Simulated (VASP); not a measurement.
## CrTe: input slips in a magnetic run and what they do

Some runs on the magnet CrTe get a fault in the input on purpose. Which of them show, and how? The starting structure is a measured crystal structure from the Crystallography Open Database. The reference starts from ferromagnetic moments.

Program: VASP 6.6.1. Level of theory: Kohn-Sham DFT with plane waves and PAW; PBEsol. Results are calculated unless marked as measured.

### 1. Starting point

Symmetry: P6_3/mmc, No. 194, hexagonal system. Conventional cell: a = 3.981 Å, b = 3.981 Å, c = 6.211 Å, α = 90.00°, β = 90.00°, γ = 120.00°. Nearest to Te lie 6 Cr at 2.77 Å. Nearest to Cr lie 6 Te at 2.77 Å and 2 Cr at 3.11 Å. Farther neighbours and most contacts between anions are not listed.

As a file:

```xyz
4
Lattice="3.9810 0.0000 0.0000 -1.9905 3.4476 0.0000 0.0000 0.0000 6.2110" Properties=species:S:1:pos:R:3 pbc="T T T"
Te    1.9905    1.1492    4.6583
Te    0.0000    2.2984    1.5528
Cr    0.0000    0.0000    3.1055
Cr    0.0000    0.0000    0.0000
```

### 2. Reference run

File INCAR:

```
SYSTEM = CrTe
PREC = Accurate
ENCUT = 400
EDIFF = 1E-07
NELM = 200
ISMEAR = 0
SIGMA = 0.05
LREAL = .FALSE.
ALGO = Normal
GGA = PS
NBANDS = 31
ISPIN = 2
MAGMOM = 0 0 3.6 3.6
LASPH = .TRUE.
LMAXMIX = 4
LORBIT = 11
LWAVE = .FALSE.
LCHARG = .FALSE.
KPAR = 8
```

File POSCAR:

```
CrTe
1.0
    3.9810000000      0.0000000000      0.0000000000
   -1.9905000000      3.4476471325      0.0000000000
    0.0000000000      0.0000000000      6.2110000000
Te Cr
2 2
Direct
    0.6666666667      0.3333333333      0.7500000000
    0.3333333333      0.6666666667      0.2500000000
    0.0000000000      0.0000000000      0.5000000000
    0.0000000000      0.0000000000      0.0000000000
```

File KPOINTS:

```
Automatic mesh
0
Gamma
10 10 6
0 0 0
```

The projector-augmented-wave data sets are Te and Cr_pv (PBE family, release 64).

Started as:

```console
mpirun -np 8 vasp_std
```

Output:

```text
[banner, memory and clock lines left out]
running    8 mpi-ranks, on    1 nodes
 distrk:  each k-point on    1 cores,    8 groups
 distr:  one band on    1 cores,    1 groups

 POSCAR found type information on POSCAR TeCr
 POSCAR found :  2 types and       4 ions
|                                                                             |
|           W    W    AA    RRRRR   N    N  II  N    N   GGGG   !!!           |
|           W    W   A  A   R    R  NN   N  II  NN   N  G    G  !!!           |
|           W    W  A    A  R    R  N N  N  II  N N  N  G       !!!           |
|           W WW W  AAAAAA  RRRRR   N  N N  II  N  N N  G  GGG   !            |
|           WW  WW  A    A  R   R   N   NN  II  N   NN  G    G                |
|           W    W  A    A  R    R  N    N  II  N    N   GGGG   !!!           |
|                                                                             |
|     For optimal performance we recommend to set                             |
|       NCORE = 2 up to number-of-cores-per-socket                            |
|     NCORE specifies how many cores store one orbital (NPAR=cpu/NCORE).      |
|     This setting can greatly improve the performance of VASP for DFT.       |
|     The default, NCORE=1 might be grossly inefficient on modern             |
|     multi-core architectures or massively parallel machines. Do your        |
|     Unfortunately you need to use the default for GW and RPA                |
|     calculations (for HF NCORE is supported but not extensively tested      |
|     yet).                                                                   |
|                                                                             |

|                                                                             |
|               ----> ADVICE to this user running VASP <----                  |
|                                                                             |
|     You enforced a specific xc type in the INCAR file but a different       |
|     [... a line on the potential file left out ...]
|     I HOPE YOU KNOW WHAT YOU ARE DOING!                                     |
|                                                                             |

 LDA part: xc-table for (Slater+PW92), standard interpolation
 POSCAR, INCAR and KPOINTS ok, starting setup
 FFT: planning ... GRIDC
 FFT: planning ... GRID_SOFT
 FFT: planning ... GRID
 WAVECAR not read
 entering main loop
       N       E                     dE             d eps       ncg     rms          rms(c)
DAV:   1     0.276686335166E+03    0.27669E+03   -0.15758E+04  7696   0.907E+02
DAV:   2    -0.137064898735E+02   -0.29039E+03   -0.27651E+03  7336   0.292E+02
DAV:   3    -0.278432055791E+02   -0.14137E+02   -0.13885E+02  8411   0.709E+01
DAV:   4    -0.281325236337E+02   -0.28932E+00   -0.28885E+00  8277   0.948E+00
DAV:   5    -0.281435722538E+02   -0.11049E-01   -0.11037E-01  9689   0.175E+00    0.141E+01
DAV:   6    -0.276926142995E+02    0.45096E+00   -0.94048E+00  7714   0.273E+01    0.116E+01
DAV:   7    -0.272770236246E+02    0.41559E+00   -0.22492E+00  7686   0.150E+01    0.481E+00
DAV:   8    -0.272876085671E+02   -0.10585E-01   -0.10985E-01  8034   0.149E+00    0.313E+00
DAV:   9    -0.272848085980E+02    0.28000E-02   -0.15780E-02  9011   0.673E-01    0.106E+00
DAV:  10    -0.272878310522E+02   -0.30225E-02   -0.44768E-03  8057   0.464E-01    0.580E-01
DAV:  11    -0.272880964925E+02   -0.26544E-03   -0.16266E-03  8311   0.245E-01    0.192E-01
DAV:  12    -0.272882083009E+02   -0.11181E-03   -0.24715E-04  8394   0.889E-02    0.902E-02
DAV:  13    -0.272882235903E+02   -0.15289E-04   -0.39218E-05  9015   0.450E-02    0.159E-02
DAV:  14    -0.272882252866E+02   -0.16963E-05   -0.51098E-06  8125   0.107E-02    0.715E-03
DAV:  15    -0.272882249563E+02    0.33029E-06   -0.16734E-06  8149   0.102E-02    0.389E-03
DAV:  16    -0.272882246830E+02    0.27332E-06   -0.65738E-08  5232   0.157E-03    0.203E-03
DAV:  17    -0.272882248708E+02   -0.18776E-06   -0.23173E-08  4575   0.995E-04    0.513E-04
DAV:  18    -0.272882247902E+02    0.80557E-07   -0.59740E-09  4207   0.529E-04
   1 F= -.27288225E+02 E0= -.27286085E+02  d E =-.427864E-02  mag=     7.0956
```

The job ended after 36 s (8 MPI ranks of Intel Xeon Platinum 8488C (Sapphire Rapids), shared host; peak memory 2.5 GiB).

Lines that name or quote the potential files are left out of all logs, and their timing lines are given in words.

OUTCAR, selected parts (step 2):

```text
ion  position               nearest neighbor table
   1  0.667  0.333  0.750-   3 2.77   4 2.77   3 2.77   4 2.77   3 2.77   4 2.77
   2  0.333  0.667  0.250-   3 2.77   4 2.77   3 2.77   4 2.77   3 2.77   4 2.77
   3  0.000  0.000  0.500-   1 2.77   2 2.77   1 2.77   2 2.77   1 2.77   2 2.77   4 3.11   4 3.11

  LATTYP: Found a hexagonal cell.
 ALAT       =     3.9810000000
 C/A-ratio  =     1.5601607636

 Subroutine GETGRP returns: Found 24 space group operations
 (whereof 12 operations were pure point group operations)

The static configuration has the point symmetry D_3d.
 The point group associated with its full space group is D_6h.

 Found     56 irreducible k-points:

   k-points           NKPTS =     56   k-points in BZ     NKDIM =     56   number of bands    NBANDS=     31

   dimension x,y,z NGX =    28 NGY =   28 NGZ =   42
   dimension x,y,z NGXF=    56 NGYF=   56 NGZF=   84

   ENCUT  =  400.0 eV  29.40 Ry    5.42 a.u.   6.49  6.49 10.13*2*pi/ulx,y,z

   NELECT =      36.0000    total number of electrons

 k-points in reciprocal lattice and weights: Automatic mesh
   0.00000000  0.00000000  0.00000000       0.002
   0.10000000  0.00000000  0.00000000       0.010
   0.20000000  0.00000000  0.00000000       0.010
   0.30000000  0.00000000  0.00000000       0.010
   0.40000000  0.00000000  0.00000000       0.010
   0.50000000  0.00000000  0.00000000       0.005
   0.10000000  0.10000000  0.00000000       0.010
   0.20000000  0.10000000  0.00000000       0.020
   0.30000000  0.10000000  0.00000000       0.020
[...]
0.40000000  0.20000000  0.50000000       0.010
   0.30000000  0.30000000  0.50000000       0.010

 average (electrostatic) potential at core
       1 -86.2073       2 -86.2073       3 -67.3359       4 -67.3359

 E-fermi :   8.6843

 spin component 1
 k-point     1 :       0.0000    0.0000    0.0000
  band No.  band energies     occupation
    ...
     18       7.5094      1.00000
     19       7.6341      1.00000
     20       7.6341      1.00000
     21       8.2478      1.00000
     22       8.5631      0.99969
     23      10.7084      0.00000
     24      10.7084      0.00000
     25      11.0628      0.00000
     26      11.8447      0.00000
     27      13.5926      0.00000
    ...

 k-point     2 :       0.1000    0.0000    0.0000
  band No.  band energies     occupation
    ...
     18       7.4028      1.00000
     19       7.5062      1.00000
     20       7.7112      1.00000
     21       8.5415      0.99997
     22       8.6781      0.56877
     23       9.9277      0.00000
     24      10.5839      0.00000
     25      11.8775      0.00000
     26      12.5531      0.00000
     27      13.5804      0.00000
    ...

 k-point     3 :       0.2000    0.0000    0.0000
  band No.  band energies     occupation
    ...
     17       7.2254      1.00000
     18       7.3091      1.00000
     19       7.4988      1.00000
     20       7.6865      1.00000
     21       8.4586      1.00000
     22       9.1633      0.00000
     23       9.3242      0.00000
     24      10.5029      0.00000
     25      12.1286      0.00000
     26      13.3209      0.00000
    ...

 k-point     4 :       0.3000    0.0000    0.0000
  band No.  band energies     occupation
    ...
     18       7.2352      1.00000
     19       7.4613      1.00000
     20       7.4920      1.00000
     21       8.2372      1.00000
     22       8.6395      0.89727
     23       9.6047      0.00000
     24      10.6175      0.00000
     25      11.9661      0.00000
     26      12.5158      0.00000
     27      13.0071      0.00000
    ...

 k-point     5 :       0.4000    0.0000    0.0000
  band No.  band energies     occupation
    ...
     18       7.2015      1.00000
     19       7.2198      1.00000
     20       7.4923      1.00000
     21       7.8378      1.00000
     22       8.4328      1.00000
     23       9.4665      0.00000
     24      10.7676      0.00000
     25      11.8125      0.00000
     26      12.4992      0.00000
     27      12.5846      0.00000
    ...

 k-point     6 :       0.5000    0.0000    0.0000
  band No.  band energies     occupation
    ...
     18       7.1831      1.00000
     19       7.2599      1.00000
     20       7.4964      1.00000
     21       7.6074      1.00000
     22       8.4034      1.00000
     23       9.3841      0.00000
     24      10.8290      0.00000
     25      11.7424      0.00000
     26      12.3209      0.00000
     27      12.7445      0.00000
    ...

  Total        0.1125904      0.1125904     -1.2695423      0.0000000      0.0000000      0.0000000
  in kB        2.1160972      2.1160972    -23.8605942      0.0000000      0.0000000      0.0000000
  external PRESSURE =      -6.5427999 kB  Pullay stress =       0.0000000 kB

  energy-cutoff  :      400.00
  volume of cell :       85.25
      direct lattice vectors                 reciprocal lattice vectors
     3.981000000  0.000000000  0.000000000     0.251193168  0.145026443  0.000000000
    -1.990500000  3.447647133  0.000000000     0.000000000  0.290052886  0.000000000
     0.000000000  0.000000000  6.211000000     0.000000000  0.000000000  0.161004669

 POSITION                                       TOTAL-FORCE (eV/Angst)
 -----------------------------------------------------------------------------------
      1.99050      1.14922      4.65825        -0.000000     -0.000000      0.000000
     -0.00000      2.29843      1.55275         0.000000      0.000000      0.000000
      0.00000      0.00000      3.10550        -0.000000     -0.000000      0.000000
      0.00000      0.00000      0.00000        -0.000000     -0.000000      0.000000
 -----------------------------------------------------------------------------------
    total drift:                               -0.000000      0.000000      0.000000

  FREE ENERGIE OF THE ION-ELECTRON SYSTEM (eV)
  ---------------------------------------------------
  free  energy   TOTEN  =       -27.2882247902 eV

  energy  without entropy=      -27.2839461469  energy(sigma->0) =      -27.28608547

 total charge
# of ion       s       p       d       tot
------------------------------------------
    1        1.352   2.041   0.062   3.455
    2        1.352   2.041   0.062   3.455
    3        0.233   6.190   4.209  10.631
    4        0.233   6.190   4.209  10.631
--------------------------------------------------
tot          3.169  16.462   8.542  28.173

 magnetization (x)
# of ion       s       p       d       tot
------------------------------------------
    1        0.005  -0.126   0.023  -0.097
    2        0.005  -0.126   0.023  -0.097
    3        0.040   0.033   3.272   3.345
    4        0.040   0.033   3.272   3.345
--------------------------------------------------
tot          0.090  -0.185   6.590   6.495

[... 6 further parts left out ...]
```

The PAW data sets were made with PBE, which is usual practice but a small mismatch for other functionals.

Reference: the moments inside the Cr spheres have a mean size of 3.35 μB, and the cell carries 7.10 μB, with no gap.

### 3. Run with too few electronic steps

A slip made on purpose: too few electronic steps. Against step 2 the input has NELM = 5.

Edit INCAR of step 2 so:

```diff
@@ -4,3 +4,3 @@
 EDIFF = 1E-07
-NELM = 200
+NELM = 5
 ISMEAR = 0
```

POSCAR is that of step 2.

KPOINTS is that of step 2.

Started as:

```console
mpirun -np 8 vasp_std
```

Output:

```text
[banner, memory and clock lines left out]
running    8 mpi-ranks, on    1 nodes
[...]
[... a notice as in an earlier step ...]

 [... a notice as in an earlier step ...]

 LDA part: xc-table for (Slater+PW92), standard interpolation
 POSCAR, INCAR and KPOINTS ok, starting setup
[...]
entering main loop
       N       E                     dE             d eps       ncg     rms          rms(c)
[... 4 cycles as in an earlier step ...]
DAV:   5    -0.281435722538E+02   -0.11049E-01   -0.11037E-01  9689   0.175E+00
|                                                                             |
|           W    W    AA    RRRRR   N    N  II  N    N   GGGG   !!!           |
|           W    W   A  A   R    R  NN   N  II  NN   N  G    G  !!!           |
|           W    W  A    A  R    R  N N  N  II  N N  N  G       !!!           |
|           W WW W  AAAAAA  RRRRR   N  N N  II  N  N N  G  GGG   !            |
|           WW  WW  A    A  R   R   N   NN  II  N   NN  G    G                |
|           W    W  A    A  R    R  N    N  II  N    N   GGGG   !!!           |
|                                                                             |
|     The electronic self-consistency was not achieved in the given           |
|     number of steps (NELM). The forces and other quantities evaluated       |
|     might not be reliable so examine the results carefully. If you find     |
|     spurious results, we suggest increasing NELM, if you were close to      |
|     convergence or switching to a different ALGO or adjusting the           |
|     density mixing parameters otherwise.                                    |
|                                                                             |

   1 F= -.28143572E+02 E0= -.28141537E+02  d E =-.407007E-02  mag=     6.5595
```

Wall time 17 s (8 MPI ranks); peak memory 2.3 GiB.

From OUTCAR (step 3):

```text
  Total      -71.4722154    -71.4722154    -72.7837055      0.0000000      0.0000000      0.0000000
  in kB    -1343.2947280  -1343.2947280  -1367.9437163      0.0000000      0.0000000      0.0000000
  external PRESSURE =   -1351.5110574 kB  Pullay stress =       0.0000000 kB

 POSITION                                       TOTAL-FORCE (eV/Angst)
 -----------------------------------------------------------------------------------
      1.99050      1.14922      4.65825        -0.000000      0.000000      0.000000
     -0.00000      2.29843      1.55275         0.000000     -0.000000      0.000000
      0.00000      0.00000      3.10550         0.000000      0.000000      0.000000
      0.00000      0.00000      0.00000         0.000000      0.000000      0.000000
 -----------------------------------------------------------------------------------
    total drift:                               -0.000000      0.000000     -0.000000

  FREE ENERGIE OF THE ION-ELECTRON SYSTEM (eV)
  ---------------------------------------------------
  free  energy   TOTEN  =       -28.1435722538 eV

  energy  without entropy=      -28.1395021842  energy(sigma->0) =      -28.14153722

 magnetization (x)
# of ion       s       p       d       tot
------------------------------------------
    1        0.004  -0.067   0.034  -0.030
    2        0.004  -0.067   0.034  -0.030
    3        0.044   0.023   2.798   2.866
    4        0.044   0.023   2.798   2.866
--------------------------------------------------
tot          0.097  -0.089   5.664   5.671

[... 2 parts as in an earlier step ...]

[... 1 further part left out ...]
[key lines of the parts left out:]
E-fermi :   9.6404
```

The electronic loop didn't reach EDIFF within its 5 cycles (NELM).

### 4. Run with a smearing far too wide

A slip made on purpose: a smearing far too wide. Against step 2 the input has ISMEAR = -1 and SIGMA = 0.8 (also changed: NELM).

Edit INCAR of step 3 so:

```diff
@@ -4,5 +4,5 @@
 EDIFF = 1E-07
-NELM = 5
-ISMEAR = 0
-SIGMA = 0.05
+NELM = 60
+ISMEAR = -1
+SIGMA = 0.8
 LREAL = .FALSE.
```

POSCAR is that of step 3.

KPOINTS is that of step 3.

Started as:

```console
mpirun -np 8 vasp_std
```

Output:

```text
[... set-up lines as in an earlier step ...]
 entering main loop
       N       E                     dE             d eps       ncg     rms          rms(c)
DAV:   1     0.273744879742E+03    0.27374E+03   -0.15758E+04  7696   0.907E+02
DAV:   2    -0.174796402507E+02   -0.29122E+03   -0.27793E+03  7336   0.292E+02
DAV:   3    -0.318235882668E+02   -0.14344E+02   -0.14032E+02  8411   0.711E+01
DAV:   4    -0.321235583947E+02   -0.29997E+00   -0.29942E+00  8277   0.960E+00
[...]
DAV:  24    -0.316753008910E+02   -0.17014E-06   -0.15564E-06  4956   0.180E-04    0.472E-03
DAV:  25    -0.316753010565E+02   -0.16545E-06   -0.16135E-06  4991   0.108E-04    0.350E-03
DAV:  26    -0.316753011267E+02   -0.70200E-07   -0.72121E-07  4830   0.237E-04
   1 F= -.31675301E+02 E0= -.26781615E+02  d E =-.978737E+01  mag=     0.0001
```

Run time: 66 s. Hardware: 8 MPI ranks; peak memory 2.6 GiB; 6.7 min of CPU time.

From OUTCAR (step 4):

```text
  Total       -1.2485321     -1.2485321     -3.1538962      0.0000000      0.0000000      0.0000000
  in kB      -23.4657136    -23.4657136    -59.2763510      0.0000000      0.0000000      0.0000000
  external PRESSURE =     -35.4025928 kB  Pullay stress =       0.0000000 kB

 POSITION                                       TOTAL-FORCE (eV/Angst)
 -----------------------------------------------------------------------------------
      1.99050      1.14922      4.65825        -0.000000      0.000000      0.000000
     -0.00000      2.29843      1.55275         0.000000     -0.000000     -0.000000
      0.00000      0.00000      3.10550        -0.000000     -0.000000      0.000000
      0.00000      0.00000      0.00000        -0.000000     -0.000000      0.000000
 -----------------------------------------------------------------------------------
    total drift:                               -0.000000      0.000000      0.000000

  FREE ENERGIE OF THE ION-ELECTRON SYSTEM (eV)
  ---------------------------------------------------
  free  energy   TOTEN  =       -31.6753011267 eV

  energy  without entropy=      -21.8879293643  energy(sigma->0) =      -26.78161525

 magnetization (x)
# of ion       s       p       d       tot
------------------------------------------
    1       -0.000  -0.000  -0.000  -0.000
    2       -0.000  -0.000  -0.000  -0.000
    3        0.000   0.000   0.000   0.000
    4        0.000   0.000   0.000   0.000
--------------------------------------------------
tot          0.000  -0.000   0.000   0.000

[... 2 parts as in an earlier step ...]

[... 1 further part left out ...]
[key lines of the parts left out:]
E-fermi :   8.3864
```

A smearing far too wide: the moments inside the Cr spheres have a mean size of 0.00 μB, and the cell carries 0.00 μB, with no gap.

(Part 1 of 2 ends here.)

[Lines on the potential files, build, host, timing and source positions are cut from VASP's logs without a mark.]

[Logs are printed without paths, hosts, clocks, repeated set-up lines and the standing remarks that a program may print on its own settings, such as how far it seeks lower states.]

[Hosts, paths, dates, database ids (printed as entryN), source tags and the programs' standing remarks are cut or masked in the printed files.]
